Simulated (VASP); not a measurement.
# NaSe (Fm-3m) in VASP: a series of runs

One crystal, NaSe, is run at these levels: PBEsol; tasks: single point.

Everything below comes from runs of VASP 6.6.1. Logs are shortened: lines on timing, memory, paths and dates and some standing lists are left out, and cuts for length are marked.

## (1) The structure

The structure is cubic, space group Fm-3m (No. 225). Conventional cell: a = 5.811 Å, b = 5.811 Å, c = 5.811 Å, α = 90.00°, β = 90.00°, γ = 90.00°. Na (site symmetry m-3m) is surrounded by 6 Se at 2.91 Å. Se (site symmetry m-3m) has 6 Na at 2.91 Å as nearest neighbours.

The cell comes from a database or a generator and needn't be the stable form of this composition.

## (2) Single point, PBEsol

File INCAR:

```
ALGO     = Normal         # electronic algorithm
EDIFF    = 1E-6           # SCF threshold, eV
ENCUT    = 520            # plane-wave cutoff, eV
GGA      = PS             # functional
ISIF     = 2              # what is computed and relaxed
ISMEAR   = 1              # smearing method
LASPH    = True           # aspherical terms in the spheres
LCHARG   = False          # write CHGCAR
LREAL    = False          # projectors in reciprocal space
LWAVE    = False          # write WAVECAR
NBANDS   = 14             # bands
NELM     = 100            # most SCF steps
PREC     = Accurate       # precision mode
SIGMA    = 0.01           # smearing width, eV
```

File KPOINTS:

```
k-points
0
Gamma
  4 4 4
```

File POSCAR:

```
NaSe
1.0
    0.0000000000      2.9057173375      2.9057173375
    2.9057173375      0.0000000000      2.9057173375
    2.9057173375      2.9057173375      0.0000000000
Na Se
1 1
Direct
    0.0000000000      0.0000000000      0.0000000000
    0.5000000000      0.5000000000      0.5000000000
```

Potentials or basis: VASP PAW PBE potentials, release 64 (Na_pv, Se).

Launch:

```bash
cat potpaw_PBE.64/Na_pv/POTCAR potpaw_PBE.64/Se/POTCAR > POTCAR
mpirun -np 1 vasp_std > vasp.out
```

OUTCAR:

```text
EDIFF = 1E-6
   ENCUT = 520
   GGA = PS
   ISIF = 2
   ISMEAR = 1
   LASPH = True
   LREAL = False
   NELM = 100
   PREC = Accurate

 ion  position               nearest neighbor table
   1  0.000  0.000  0.000-
   2  0.500  0.500  0.500-

  LATTYP: Found a face centered cubic cell.
 ALAT       =     5.8114346750

  Lattice vectors:

 A1 = (   0.0000000000,   2.9057173375,   2.9057173375)
 A2 = (   2.9057173375,   0.0000000000,   2.9057173375)
 A3 = (   2.9057173375,   2.9057173375,   0.0000000000)

Analysis of symmetry for initial positions (statically):
=====================================================================
 Subroutine PRICEL returns:
 Original cell was already a primitive cell.

 Routine SETGRP: Setting up the symmetry group for a
 face centered cubic supercell.

 Subroutine GETGRP returns: Found 48 space group operations
 (whereof 48 operations were pure point group operations)
 out of a pool of 48 trial point group operations.

The static configuration has the point symmetry O_h .

Analysis of symmetry for dynamics (positions and initial velocities):
=====================================================================
 Subroutine PRICEL returns:
 Original cell was already a primitive cell.

 Routine SETGRP: Setting up the symmetry group for a
 face centered cubic supercell.

 Subroutine GETGRP returns: Found 48 space group operations
 (whereof 48 operations were pure point group operations)
 out of a pool of 48 trial point group operations.

The dynamic configuration has the point symmetry O_h .

 Subroutine INISYM returns: Found 48 space group operations
 (whereof 48 operations are pure point group operations),
 and found     1 'primitive' translations

----------------------------------------------------------------------------------------

                                     Primitive cell

  volume of cell :      49.0671

  direct lattice vectors                    reciprocal lattice vectors
     0.000000000  2.905717338  2.905717338    -0.172074549  0.172074549  0.172074549
     2.905717338  0.000000000  2.905717338     0.172074549 -0.172074549  0.172074549
     2.905717338  2.905717338  0.000000000     0.172074549  0.172074549 -0.172074549

  length of vectors
     4.109304867  4.109304867  4.109304867     0.298041861  0.298041861  0.298041861

  position of ions in fractional coordinates (direct lattice)
     0.000000000  0.000000000  0.000000000
     0.500000000  0.500000000  0.500000000

  ion indices of the primitive-cell ions
   primitive index   ion index
                 1           1
                 2           2

----------------------------------------------------------------------------------------

 KPOINTS: k-points

Automatic generation of k-mesh.
 Grid dimensions read from file:
 generate k-points for:    4    4    4

 Generating k-lattice:

  Cartesian coordinates                     Fractional coordinates (reciprocal lattice)
    -0.043018637  0.043018637  0.043018637     0.250000000  0.000000000  0.000000000
     0.043018637 -0.043018637  0.043018637     0.000000000  0.250000000  0.000000000
     0.043018637  0.043018637 -0.043018637     0.000000000  0.000000000  0.250000000

  Length of vectors
     0.074510465  0.074510465  0.074510465

  Shift w.r.t. Gamma in fractional coordinates (k-lattice)
     0.000000000  0.000000000  0.000000000

 Subroutine IBZKPT returns following result:
 ===========================================

 Found      8 irreducible k-points:

 Following reciprocal coordinates:
            Coordinates               Weight
  0.000000  0.000000  0.000000      1.000000
  0.250000  0.000000  0.000000      8.000000
  0.500000  0.000000  0.000000      4.000000
  0.250000  0.250000  0.000000      6.000000
  0.500000  0.250000  0.000000     24.000000
 -0.250000  0.250000  0.000000     12.000000
  0.500000  0.500000  0.000000      3.000000
 -0.250000  0.500000  0.250000      6.000000
   k-points           NKPTS =      8   k-points in BZ     NKDIM =      8   number of bands    NBANDS=     14
   number of dos      NEDOS =    301   number of ions     NIONS =      2
   total plane-waves  NPLWV =  32768
   dimension x,y,z NGX =    32 NGY =   32 NGZ =   32
   dimension x,y,z NGXF=    64 NGYF=   64 NGZF=   64
   ions per type =               1   1
   NGX,Y,Z   is equivalent  to a cutoff of  12.95, 12.95, 12.95 a.u.
   NGXF,Y,Z  is equivalent  to a cutoff of  25.89, 25.89, 25.89 a.u.
 SYSTEM =  unknown system
   PREC   = accura    normal or accurate (medium, high low for compatibility)
   ISTART =      0    job   : 0-new  1-cont  2-samecut
   ICHARG =      2    charge: 1-file 2-atom 10-const
   ISPIN  =      1    spin polarized calculation?
   LNONCOLLINEAR =      F non collinear calculations
   LSORBIT =      F    spin-orbit coupling
   LASPH  =      T    aspherical Exc in radial PAW
   ENCUT  =  520.0 eV  38.22 Ry    6.18 a.u.   7.64  7.64  7.64*2*pi/ulx,y,z
   NELM   =    100;   NELMIN=  2; NELMDL= -5     # of ELM steps
   EDIFF  = 0.1E-05   stopping-criterion for ELM
   LREAL  =      F    real-space projection
   EDIFFG = 0.1E-04   stopping-criterion for IOM
   NSW    =      0    number of steps for IOM
   IBRION =     -1    ionic relax: 0-MD 1-quasi-New 2-CG
   NFREE  =      0    steps in history (QN), initial steepest desc. (CG)
   ISIF   =      2    stress and relaxation
   ISYM   =      2    0-nonsym 1-usesym 2-fastsym
   POTIM  = 0.5000    time-step for ionic-motion
   TEBEG  =    0.0;   TEEND  =   0.0 temperature during run
   PSTRESS=    0.0 pullay stress
   NELECT =      13.0000    total number of electrons
   NUPDOWN=      -1.0000    fix difference up-down
   EMIN   =  10.00;   EMAX   =-10.00  energy-range for DOS
   EFERMI =   0.00;   METHOD = LEGACY
   ISMEAR =     1;   SIGMA  =   0.01  broadening in eV -4-tet -1-fermi 0-gaus
   EFERMI_NEDOS =   21; number of points for ismear=-14 and -15
   IALGO  =     38    algorithm
   IMIX   =      4    mixing-type and parameters
     AMIX     =   0.40;   BMIX     =  1.00
     AMIX_MAG =   1.60;   BMIX_MAG =  1.00
  volume/ion in A,a.u.               =      24.53       165.56
  Fermi-wavevector in a.u.,A,eV,Ry     =   1.051460  1.986971 15.042156  1.105567
  Thomas-Fermi vector in A             =   2.186504
   LORBIT       =      0    0 simple, 1 ext, 2 COOP (PROOUT), +10 PAW based schemes
   GGA     = PS    functional components
   LHFCALC =     F    Hartree Fock is set to
   AEXX    =    0.0000 exact exchange contribution
   IVDW    =     0    specifies the selected vdW correction
   LEPSILON=     F    determine dielectric tensor
   LRPA    =     F    only Hartree local field effects (RPA)
 non-spin polarized calculation
 Methfessel and Paxton  Order N= 1 SIGMA  =   0.01
  energy-cutoff  :      520.00
  volume of cell :       49.07
 maximum number of plane-waves:      1363
 NGX is ok and might be reduce to    32
   NGX = 15   NGY = 15   NGZ = 15

 number of electron      12.9999995 magnetization

 Free energy of the ion-electron system (eV)
  ---------------------------------------------------
  ext. energy  EPLUGINS =         0.00000000
  ---------------------------------------------------
  free energy    TOTEN  =        -6.00393862 eV

  energy without entropy =       -6.00350683  energy(sigma->0) =       -6.00379469

 E-fermi :   0.5228     XC(G=0):  -8.6193

 val. band max:        0.5217980300   @ k =  -0.2500   0.2500   0.0000
 cond. band min:       0.5314210156   @ k =   0.5000   0.0000   0.0000
 fundamental gap:      0.0096229856
 Fermi energy:         0.5228191989

 k-point     1 :       0.0000    0.0000    0.0000
  band No.  band energies     occupation
      1     -21.4156      2.00000
      2     -21.4156      2.00000
      3     -21.4156      2.00000
      4     -11.1800      2.00000
      5       0.9725      0.00000
      6       0.9725      0.00000
      7       0.9725      0.00000
      8       4.5807      0.00000
      9       9.2519      0.00000
     10       9.2520      0.00000
     11       9.2520      0.00000
     12      11.7176      0.00000
     13      11.7176      0.00000
     14      12.1187      0.00000

 k-point     2 :       0.2500    0.0000    0.0000
  band No.  band energies     occupation
      1     -21.4274      2.00000
      2     -21.4164      2.00000
      3     -21.4164      2.00000
      4     -10.9084      2.00000
      5      -0.8822      2.00000
      6       0.7389      0.00000
      7       0.7389      0.00000
      8       5.9829      0.00000
      9       8.9573      0.00000
     10       9.5575      0.00000
     11       9.5575      0.00000
     12      11.5115      0.00000
     13      11.5115      0.00000
     14      13.0818      0.00000

 k-point     3 :       0.5000    0.0000    0.0000
  band No.  band energies     occupation
      1     -21.4391      2.00000
      2     -21.4172      2.00000
      3     -21.4172      2.00000
      4     -10.6012      2.00000
      5      -2.1277      2.00000
      6       0.5314     -0.00776
      7       0.5314     -0.00776
      8       5.8657      0.00000
      9       9.0676      0.00000
     10       9.0676      0.00000
     11      11.2555      0.00000
     12      12.3526      0.00000
     13      15.0481      0.00000
     14      15.0482      0.00000
[... 52 lines left out ...]
 k-point     7 :       0.5000    0.5000    0.0000
  band No.  band energies     occupation
      1     -21.4328      2.00000
      2     -21.4225      2.00000
      3     -21.4225      2.00000
      4     -10.4861      2.00000
      5      -1.7606      2.00000
      6      -0.0752      2.00000
      7      -0.0752      2.00000
      8       5.8313      0.00000
      9       6.1198      0.00000
     10      11.7263      0.00000
     11      13.9140      0.00000
     12      13.9140      0.00000
     13      14.1015      0.00000
     14      16.1231      0.00000

 k-point     8 :      -0.2500    0.5000    0.2500
  band No.  band energies     occupation
      1     -21.4276      2.00000
      2     -21.4276      2.00000
      3     -21.4237      2.00000
      4     -10.4624      2.00000
      5      -1.0752      2.00000
      6      -1.0752      2.00000
      7      -0.3762      2.00000
      8       7.5959      0.00000
      9       8.7218      0.00000
     10       8.7218      0.00000
     11       9.7471      0.00000
     12      14.5954      0.00000
     13      14.5954      0.00000
     14      15.4344      0.00000

------------------------ aborting loop because EDIFF is reached ----------------------------------------

  FORCE on cell =-STRESS in cart. coord.  units (eV):
  Direction    XX          YY          ZZ          XY          YZ          ZX
  --------------------------------------------------------------------------------------
  -------------------------------------------------------------------------------------
  Total        0.0216684      0.0216684      0.0216684      0.0000000      0.0000000     -0.0000000
  in kB        0.7075330      0.7075330      0.7075330      0.0000000      0.0000000     -0.0000000
  external PRESSURE =       0.7075330 kB  Pullay stress =       0.0000000 kB

 VOLUME and BASIS-vectors are now :
 -----------------------------------------------------------------------------
  energy-cutoff  :      520.00
  volume of cell :       49.07
      direct lattice vectors                 reciprocal lattice vectors
     0.000000000  2.905717338  2.905717338    -0.172074549  0.172074549  0.172074549
     2.905717338  0.000000000  2.905717338     0.172074549 -0.172074549  0.172074549
     2.905717338  2.905717338  0.000000000     0.172074549  0.172074549 -0.172074549

 POSITION                                       TOTAL-FORCE (eV/Angst)
 -----------------------------------------------------------------------------------
      0.00000      0.00000      0.00000         0.000000      0.000000     -0.000000
      2.90572      2.90572      2.90572        -0.000000     -0.000000      0.000000
 -----------------------------------------------------------------------------------
    total drift:                                0.000000     -0.000000     -0.000000

  FREE ENERGIE OF THE ION-ELECTRON SYSTEM (eV)
  ---------------------------------------------------
  free  energy   TOTEN  =        -6.0039386198 eV

  energy  without entropy=       -6.0035068281  energy(sigma->0) =       -6.00379469
```

Wall time 5.3 s (1 thread of Intel Xeon Platinum 8259CL at 2.50GHz (Skylake/Cascade Lake), shared host); peak memory 0.17 GiB.

What came out:

| Property | Result |
| --- | --- |
| Free energy | -6.0039 eV |
| Pressure | 0.1 GPa |
| Band gap on the k mesh | none (metal or under the smearing width) |

Caveat: the k mesh is coarse (spacing up to 0.47 Å⁻¹), so the values aren't converged; the PAW data sets were made with another functional, which shifts forces and pressure a little.

## (3) Single point, PBEsol

File INCAR:

```
SYSTEM = NaSe
PREC = Accurate
ENCUT = 520
EDIFF = 1E-6
ISMEAR = 1
SIGMA = 0.01
LREAL = .False.
LASPH = .True.
NELM = 60
ALGO = Normal
ISIF = 2
LWAVE = .False.
LCHARG = .False.
GGA = PS
NBANDS = 14
```

File KPOINTS:

```
regular mesh
0
Gamma
  4 4 4
  0 0 0
```

POSCAR is that of step 2.

Potentials or basis: VASP PAW PBE potentials, release 64 (Na_pv, Se).

Launch:

```bash
cat potpaw_PBE.64/Na_pv/POTCAR potpaw_PBE.64/Se/POTCAR > POTCAR
mpirun -np 1 vasp_std > vasp.out
```

OUTCAR:

```text
SYSTEM = NaSe
   PREC = Accurate
   ENCUT = 520
   EDIFF = 1E-6
   ISMEAR = 1
   LREAL = .False.
   LASPH = .True.
   NELM = 60
   ISIF = 2
   GGA = PS

 ion  position               nearest neighbor table
   1  0.000  0.000  0.000-
   2  0.500  0.500  0.500-

  LATTYP: Found a face centered cubic cell.
 ALAT       =     5.8114346750

  Lattice vectors:

 A1 = (   0.0000000000,   2.9057173375,   2.9057173375)
 A2 = (   2.9057173375,   0.0000000000,   2.9057173375)
 A3 = (   2.9057173375,   2.9057173375,   0.0000000000)

Analysis of symmetry for initial positions (statically):
=====================================================================
 Subroutine PRICEL returns:
 Original cell was already a primitive cell.

 Routine SETGRP: Setting up the symmetry group for a
 face centered cubic supercell.

 Subroutine GETGRP returns: Found 48 space group operations
 (whereof 48 operations were pure point group operations)
 out of a pool of 48 trial point group operations.

The static configuration has the point symmetry O_h .

Analysis of symmetry for dynamics (positions and initial velocities):
[... 155 lines left out ...]
      3     -21.4156      2.00000
      4     -11.1800      2.00000
      5       0.9725      0.00000
      6       0.9725      0.00000
      7       0.9725      0.00000
      8       4.5807      0.00000
      9       9.2519      0.00000
     10       9.2520      0.00000
     11       9.2520      0.00000
     12      11.7176      0.00000
     13      11.7176      0.00000
     14      12.1187      0.00000
[... 105 lines left out ...]
      1     -21.4276      2.00000
      2     -21.4276      2.00000
      3     -21.4237      2.00000
      4     -10.4624      2.00000
      5      -1.0752      2.00000
      6      -1.0752      2.00000
      7      -0.3762      2.00000
      8       7.5959      0.00000
      9       8.7218      0.00000
     10       8.7218      0.00000
     11       9.7471      0.00000
     12      14.5954      0.00000
     13      14.5954      0.00000
     14      15.4344      0.00000

------------------------ aborting loop because EDIFF is reached ----------------------------------------

  FORCE on cell =-STRESS in cart. coord.  units (eV):
  Direction    XX          YY          ZZ          XY          YZ          ZX
  --------------------------------------------------------------------------------------
  -------------------------------------------------------------------------------------
  Total        0.0216684      0.0216684      0.0216684      0.0000000      0.0000000     -0.0000000
  in kB        0.7075330      0.7075330      0.7075330      0.0000000      0.0000000     -0.0000000
  external PRESSURE =       0.7075330 kB  Pullay stress =       0.0000000 kB

 VOLUME and BASIS-vectors are now :
 -----------------------------------------------------------------------------
  energy-cutoff  :      520.00
  volume of cell :       49.07
      direct lattice vectors                 reciprocal lattice vectors
     0.000000000  2.905717338  2.905717338    -0.172074549  0.172074549  0.172074549
     2.905717338  0.000000000  2.905717338     0.172074549 -0.172074549  0.172074549
     2.905717338  2.905717338  0.000000000     0.172074549  0.172074549 -0.172074549

 POSITION                                       TOTAL-FORCE (eV/Angst)
 -----------------------------------------------------------------------------------
      0.00000      0.00000      0.00000         0.000000      0.000000     -0.000000
      2.90572      2.90572      2.90572        -0.000000     -0.000000      0.000000
 -----------------------------------------------------------------------------------
    total drift:                                0.000000     -0.000000     -0.000000

  FREE ENERGIE OF THE ION-ELECTRON SYSTEM (eV)
  ---------------------------------------------------
  free  energy   TOTEN  =        -6.0039386198 eV

  energy  without entropy=       -6.0035068281  energy(sigma->0) =       -6.00379469
```

stdout:

```text
POSCAR found type information on POSCAR NaSe
 POSCAR found :  2 types and       2 ions
 scaLAPACK will be used
 -----------------------------------------------------------------------------
|                                                                             |
|                                                                             |
|     You enforced a specific xc type in the INCAR file but a different       |
|     I HOPE YOU KNOW WHAT YOU ARE DOING!                                     |
|                                                                             |
 -----------------------------------------------------------------------------

 LDA part: xc-table for (Slater+PW92), standard interpolation
 POSCAR, INCAR and KPOINTS ok, starting setup
 FFT: planning ... GRIDC
 FFT: planning ... GRID_SOFT
 FFT: planning ... GRID
 WAVECAR not read
 entering main loop
```

Run time: 5.2 s. Hardware: 1 thread of Intel Xeon Platinum 8259CL at 2.50GHz (Skylake/Cascade Lake), shared host; peak memory 0.17 GiB.

Results:

```
Free energy            : -6.0039 eV
Pressure               : 0.1 GPa
Band gap on the k mesh : none (metal or under the smearing width)
```

Caveat: the k mesh is coarse (spacing up to 0.47 Å⁻¹), so the values aren't converged; the PAW data sets were made with another functional, which shifts forces and pressure a little.
